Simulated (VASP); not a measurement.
# Hf3Si4AsO15 (a cell with a defect) in VASP: single point with PBE

Aim: the single point of Hf3Si4AsO15 (a cell with a defect) with PBE.

Program: VASP 6.6.1. These are calculated values, not measurements. Logs are shortened: lines on timing, memory, paths and dates and some standing lists are left out, and cuts for length are marked.

### Step 1. The cell of the first run

The cell holds a defect, 23 atoms: a = 6.647 Å, b = 6.647 Å, c = 6.015 Å, α = 90.00°, β = 90.00°, γ = 90.00°.

### Step 2. Single point, PBE

File INCAR:

```
SYSTEM = Hf3Si4AsO15
ALGO = Normal ; EDIFF = 1E-6
ENCUT = 520 ; GGA = PE
GGA_COMPAT = .False. ; ISIF = 2
ISMEAR = -1 ; LASPH = .True.
LCHARG = .False. ; LREAL = .False.
LWAVE = .False. ; NBANDS = 88
NELECT = 140.0 ; NELM = 120
PREC = Accurate ; SIGMA = 0.01
```

File KPOINTS:

```
k-points
0
Gamma
  1 1 1
  0 0 0
```

File POSCAR:

```
Hf3Si4AsO15
1.0
    6.6465279248      0.0000000000      0.0000000000
    0.0000000000      6.6465279248      0.0000000000
    0.0000000000      0.0000000000      6.0147349639
Hf As Si O
3 1 4 15
Direct
    0.0045948020     -0.0206532687     -0.0016654110
   -0.0028393978      0.4856912251      0.2347045787
    0.5083977167      0.0074783739      0.7496543401
    0.5192452810      0.5392916769      0.4581259798
   -0.1499321743      0.4510065807      0.7986546871
    0.5063969634      0.0191427597      0.2499620499
    0.0108978886     -0.0137324933      0.4991854154
    0.4913873526      0.5271608328      0.0003926939
    0.0270848740      0.8026616514      0.3122282862
    0.6065632726      0.3540241299      0.8435281298
    0.6939951565      0.0067274721      0.0735159570
    0.3263720024      0.0345974419      0.0628726777
    0.8434823060      0.4978131692      0.5390250194
    0.0134038451      0.1771068476      0.3255831686
    0.4790150112      0.7105607433      0.8324776332
    0.3017715026      0.4959079839      0.1678831445
    0.8216621072     -0.0172028934      0.6763323659
   -0.0644102254      0.6509955268      0.9332777388
    0.5052544872      0.1858618848      0.4492745539
   -0.0103564547      0.2918814407      0.9312103272
    0.4995455577      0.8227080764      0.4246402821
    0.1877237727     -0.0160789814      0.6896941169
    0.6669775051      0.5315023563      0.1985744103
```

Potentials or basis: VASP PAW PBE potentials, release 64 (Hf_pv, As, Si, O).

Command:

```bash
> cat potpaw_PBE.64/Hf_pv/POTCAR potpaw_PBE.64/As/POTCAR potpaw_PBE.64/Si/POTCAR potpaw_PBE.64/O/POTCAR > POTCAR
> mpirun -np 1 vasp_gam > vasp.out
```

OUTCAR:

```text
SYSTEM = Hf3Si4AsO15
   EDIFF = 1E-6
   ENCUT = 520
   GGA = PE
   ISIF = 2
   ISMEAR = -1
   LASPH = .True.
   LREAL = .False.
   NELECT = 140.0
   NELM = 120
   PREC = Accurate

 ion  position               nearest neighbor table
   1  0.005  0.979  0.998-  20 2.12  11 2.12  12 2.20  22 2.22   9 2.23  18 2.26  17 2.29  14 2.37
                             7 3.00   7 3.01   5 3.51   2 3.58   3 3.63   2 3.65   3 3.67
   2  0.997  0.486  0.235-  16 2.07  13 2.10  14 2.13  18 2.16   9 2.17  23 2.23  20 2.23   5 2.81
                             1 3.58   1 3.65
   3  0.508  0.007  0.750-  15 2.04  17 2.13  19 2.16  22 2.17  12 2.25  11 2.31  21 2.31  10 2.46
                             6 3.01   6 3.01   1 3.63   1 3.67
   4  0.519  0.539  0.458-  23 1.84  21 1.90  13 2.23  16 2.28  19 2.35   8 2.76
   5  0.850  0.451  0.799-  13 1.59  20 1.62  18 1.66  10 1.76   8 2.72   2 2.81   1 3.51
   6  0.506  0.019  0.250-  19 1.63  11 1.64  12 1.65  21 1.68   3 3.01   3 3.01
   7  0.011  0.986  0.499-  22 1.64  14 1.64  17 1.65   9 1.66   1 3.00   1 3.01
   8  0.491  0.527  0.000-  15 1.59  16 1.63  23 1.67  10 1.67   5 2.72   4 2.76
   9  0.027  0.803  0.312-   7 1.66   2 2.17   1 2.23
  10  0.607  0.354  0.844-   8 1.67   5 1.76   3 2.46
  11  0.694  0.007  0.074-   6 1.64   1 2.12   3 2.31
  12  0.326  0.035  0.063-   6 1.65   1 2.20   3 2.25
  13  0.843  0.498  0.539-   5 1.59   2 2.10   4 2.23
  14  0.013  0.177  0.326-   7 1.64   2 2.13   1 2.37
  15  0.479  0.711  0.832-   8 1.59   3 2.04
  16  0.302  0.496  0.168-   8 1.63   2 2.07   4 2.28
  17  0.822  0.983  0.676-   7 1.65   3 2.13   1 2.29
  18  0.936  0.651  0.933-   5 1.66   2 2.16   1 2.26
  19  0.505  0.186  0.449-   6 1.63   3 2.16   4 2.35
  20  0.990  0.292  0.931-   5 1.62   1 2.12   2 2.23
  21  0.500  0.823  0.425-   6 1.68   4 1.90   3 2.31
  22  0.188  0.984  0.690-   7 1.64   3 2.17   1 2.22
  23  0.667  0.532  0.199-   8 1.67   4 1.84   2 2.23

  LATTYP: Found a simple tetragonal cell.
 ALAT       =     6.6465279248
 C/A-ratio  =     0.9049439094

  Lattice vectors:

 A1 = (   6.6465279248,   0.0000000000,   0.0000000000)
 A2 = (   0.0000000000,   6.6465279248,   0.0000000000)
 A3 = (   0.0000000000,   0.0000000000,   6.0147349639)

Analysis of symmetry for initial positions (statically):
=====================================================================
 Subroutine PRICEL returns:
 Original cell was already a primitive cell.

 Routine SETGRP: Setting up the symmetry group for a
 simple tetragonal supercell.

 Subroutine GETGRP returns: Found  1 space group operations
 (whereof  1 operations were pure point group operations)
 out of a pool of 16 trial point group operations.

The static configuration has the point symmetry C_1 .

Analysis of symmetry for dynamics (positions and initial velocities):
=====================================================================
 Subroutine PRICEL returns:
 Original cell was already a primitive cell.

 Routine SETGRP: Setting up the symmetry group for a
 simple tetragonal supercell.

 Subroutine GETGRP returns: Found  1 space group operations
 (whereof  1 operations were pure point group operations)
 out of a pool of 16 trial point group operations.

The dynamic configuration has the point symmetry C_1 .

 Subroutine INISYM returns: Found  1 space group operations
 (whereof  1 operations are pure point group operations),
 and found     1 'primitive' translations

----------------------------------------------------------------------------------------

                                     Primitive cell

  volume of cell :     265.7089

  direct lattice vectors                    reciprocal lattice vectors
     6.646527925  0.000000000  0.000000000     0.150454495  0.000000000  0.000000000
     0.000000000  6.646527925  0.000000000     0.000000000  0.150454495  0.000000000
     0.000000000  0.000000000  6.014734964     0.000000000  0.000000000  0.166258365

  length of vectors
     6.646527925  6.646527925  6.014734964     0.150454495  0.150454495  0.166258365

  position of ions in fractional coordinates (direct lattice)
     0.004594802  0.979346731  0.998334589
     0.997160602  0.485691225  0.234704579
     0.508397717  0.007478374  0.749654340
     0.519245281  0.539291677  0.458125980
     0.850067826  0.451006581  0.798654687
     0.506396963  0.019142760  0.249962050
[... 15 lines left out ...]
     0.187723773  0.983921019  0.689694117
     0.666977505  0.531502356  0.198574410

  ion indices of the primitive-cell ions
   primitive index   ion index
                 1           1
                 2           2
                 3           3
                 4           4
                 5           5
                 6           6
[... 15 lines left out ...]
                22          22
                23          23

----------------------------------------------------------------------------------------

 KPOINTS: k-points

Automatic generation of k-mesh.
 Grid dimensions read from file:
 generate k-points for:    1    1    1

 Generating k-lattice:

  Cartesian coordinates                     Fractional coordinates (reciprocal lattice)
     0.150454495  0.000000000  0.000000000     1.000000000  0.000000000  0.000000000
     0.000000000  0.150454495  0.000000000     0.000000000  1.000000000  0.000000000
     0.000000000  0.000000000  0.166258365     0.000000000  0.000000000  1.000000000

  Length of vectors
     0.150454495  0.150454495  0.166258365

  Shift w.r.t. Gamma in fractional coordinates (k-lattice)
     0.000000000  0.000000000  0.000000000

 Subroutine IBZKPT returns following result:
 ===========================================

 Found      1 irreducible k-points:

 Following reciprocal coordinates:
            Coordinates               Weight
  0.000000  0.000000  0.000000      1.000000
   k-points           NKPTS =      1   k-points in BZ     NKDIM =      1   number of bands    NBANDS=     88
   number of dos      NEDOS =    301   number of ions     NIONS =     23
   total plane-waves  NPLWV = 120000
   dimension x,y,z NGX =    50 NGY =   50 NGZ =   48
   dimension x,y,z NGXF=   100 NGYF=  100 NGZF=   96
   ions per type =               3   1   4  15
   NGX,Y,Z   is equivalent  to a cutoff of  12.51, 12.51, 13.27 a.u.
   NGXF,Y,Z  is equivalent  to a cutoff of  25.01, 25.01, 26.53 a.u.
 SYSTEM =  Hf3Si4AsO15
   PREC   = accura    normal or accurate (medium, high low for compatibility)
   ISTART =      0    job   : 0-new  1-cont  2-samecut
   ICHARG =      2    charge: 1-file 2-atom 10-const
   ISPIN  =      1    spin polarized calculation?
   LNONCOLLINEAR =      F non collinear calculations
   LSORBIT =      F    spin-orbit coupling
   LASPH  =      T    aspherical Exc in radial PAW
   ENCUT  =  520.0 eV  38.22 Ry    6.18 a.u.  12.36 12.36 11.18*2*pi/ulx,y,z
   NELM   =    120;   NELMIN=  2; NELMDL= -5     # of ELM steps
   EDIFF  = 0.1E-05   stopping-criterion for ELM
   LREAL  =      F    real-space projection
   EDIFFG = 0.1E-04   stopping-criterion for IOM
   NSW    =      0    number of steps for IOM
   IBRION =     -1    ionic relax: 0-MD 1-quasi-New 2-CG
   NFREE  =      0    steps in history (QN), initial steepest desc. (CG)
   ISIF   =      2    stress and relaxation
   ISYM   =      2    0-nonsym 1-usesym 2-fastsym
   POTIM  = 0.5000    time-step for ionic-motion
   TEBEG  =    0.0;   TEEND  =   0.0 temperature during run
   PSTRESS=    0.0 pullay stress
   NELECT =     140.0000    total number of electrons
   NUPDOWN=      -1.0000    fix difference up-down
   EMIN   =  10.00;   EMAX   =-10.00  energy-range for DOS
   EFERMI =   0.00;   METHOD = LEGACY
   ISMEAR =    -1;   SIGMA  =   0.01  broadening in eV -4-tet -1-fermi 0-gaus
   EFERMI_NEDOS =   21; number of points for ismear=-14 and -15
   IALGO  =     38    algorithm
   IMIX   =      4    mixing-type and parameters
     AMIX     =   0.40;   BMIX     =  1.00
     AMIX_MAG =   1.60;   BMIX_MAG =  1.00
  volume/ion in A,a.u.               =      11.55        77.96
  Fermi-wavevector in a.u.,A,eV,Ry     =   1.322256  2.498701 23.787885  1.748360
  Thomas-Fermi vector in A             =   2.451950
   LORBIT       =      0    0 simple, 1 ext, 2 COOP (PROOUT), +10 PAW based schemes
   GGA     = PE    functional components
   LHFCALC =     F    Hartree Fock is set to
   AEXX    =    0.0000 exact exchange contribution
   IVDW    =     0    specifies the selected vdW correction
   LEPSILON=     F    determine dielectric tensor
   LRPA    =     F    only Hartree local field effects (RPA)
 non-spin polarized calculation
  energy-cutoff  :      520.00
  volume of cell :      265.71
 maximum number of plane-waves:      3592
 NGX is ok and might be reduce to    50
   NGX = 25   NGY = 25   NGZ = 23

 number of electron     140.0000019 magnetization

 Free energy of the ion-electron system (eV)
  ---------------------------------------------------
  ext. energy  EPLUGINS =         0.00000000
  ---------------------------------------------------
  free energy    TOTEN  =      -198.08712667 eV

  energy without entropy =     -198.08712667  energy(sigma->0) =     -198.08712667

 E-fermi :   3.1572     XC(G=0): -10.5150

 val. band max:        2.9133151316   @ k =   0.0000   0.0000   0.0000
 cond. band min:       7.2568745335   @ k =   0.0000   0.0000   0.0000
 fundamental gap:      4.3435594018
 Fermi energy:         3.1572293043

 k-point     1 :       0.0000    0.0000    0.0000
  band No.  band energies     occupation
      1     -26.8598      2.00000
      2     -26.7059      2.00000
      3     -26.6689      2.00000
      4     -26.5416      2.00000
      5     -26.5273      2.00000
      6     -26.5092      2.00000
[... 74 lines left out ...]
     81       9.6103      0.00000
     82       9.7162      0.00000
 [bands above 82 left out]

------------------------ aborting loop because EDIFF is reached ----------------------------------------

  FORCE on cell =-STRESS in cart. coord.  units (eV):
  Direction    XX          YY          ZZ          XY          YZ          ZX
  --------------------------------------------------------------------------------------
  -------------------------------------------------------------------------------------
  Total      -10.9586144    -11.6187219      5.0449297     -4.5151398      0.2077613      3.3212818
  in kB      -66.0784835    -70.0588131     30.4200228    -27.2254845      1.2527632     20.0267346
  external PRESSURE =     -35.2390913 kB  Pullay stress =       0.0000000 kB

 VOLUME and BASIS-vectors are now :
 -----------------------------------------------------------------------------
  energy-cutoff  :      520.00
  volume of cell :      265.71
      direct lattice vectors                 reciprocal lattice vectors
     6.646527925  0.000000000  0.000000000     0.150454495  0.000000000  0.000000000
     0.000000000  6.646527925  0.000000000     0.000000000  0.150454495  0.000000000
     0.000000000  0.000000000  6.014734964     0.000000000  0.000000000  0.166258365

 POSITION                                       TOTAL-FORCE (eV/Angst)
 -----------------------------------------------------------------------------------
      0.03054      6.50926      6.00472         0.157731     -0.106835     -0.061861
      6.62766      3.22816      1.41169         0.392957     -0.245967      0.227835
      3.37908      0.04971      4.50897         0.090533     -0.311734      0.169287
      3.45118      3.58442      2.75551        -0.113352     -0.505708      0.225366
      5.65000      2.99763      4.80370         0.224024      0.003107      0.433027
      3.36578      0.12723      1.50346         0.083185     -0.023881     -0.550608
[... 15 lines left out ...]
      1.24771      6.53966      4.14833         0.353905     -0.021297     -0.395168
      4.43308      3.53265      1.19437        -0.186033      0.031660     -0.258579
 -----------------------------------------------------------------------------------
    total drift:                               -0.000410      0.000387     -0.000805

  FREE ENERGIE OF THE ION-ELECTRON SYSTEM (eV)
  ---------------------------------------------------
  free  energy   TOTEN  =      -198.0871266660 eV

  energy  without entropy=     -198.0871266660  energy(sigma->0) =     -198.08712667
```

It took 55 s on 1 thread of Intel Xeon 8481C, shared host; peak memory 0.33 GiB.

Results:

| Item | Value |
| --- | --- |
| Free energy | -198.0871 eV |
| Largest force | 0.752 eV/Å |

Forces in eV/Å, atoms in the order of the input:
```
Hf   0.158 -0.107 -0.062
Hf   0.393 -0.246  0.228
Hf   0.091 -0.312  0.169
As  -0.113 -0.506  0.225
Si   0.224  0.003  0.433
Si   0.083 -0.024 -0.551
Si  -0.012 -0.027 -0.060
Si   0.002 -0.046  0.039
O    0.034 -0.279  0.386
O    0.214  0.304  0.033
O    0.275 -0.002  0.517
O   -0.321  0.175  0.297
O   -0.053  0.033 -0.284
O   -0.023  0.237  0.468
O   -0.052  0.044  0.008
O   -0.027 -0.003 -0.751
O   -0.297 -0.016 -0.540
O   -0.473  0.101 -0.228
O   -0.054  0.497  0.213
O   -0.230 -0.163 -0.324
O    0.014  0.327  0.437
O    0.354 -0.021 -0.395
O   -0.186  0.032 -0.259
```

Levels at points of the mesh, in eV from the Fermi level:
| k point | band 67 | band 68 | band 69 | band 70 | band 71 | band 72 | band 73 | band 74 |
| --- | --- | --- | --- | --- | --- | --- | --- | --- |
| (0.00, 0.00, 0.00) | -0.71 | -0.65 | -0.48 | -0.24 | 4.10 | 4.47 | 5.01 | 5.37 |

Caveat: the k points lie up to 1.04 Å⁻¹ apart, too coarse for converged energies, forces and pressures; the cell carries a net charge on a neutralising background, which shifts energy and pressure; the cell is charged against a uniform background, so pressure and absolute levels hang on convention; spin-orbit coupling is left out, which moves the levels of the heavy elements.
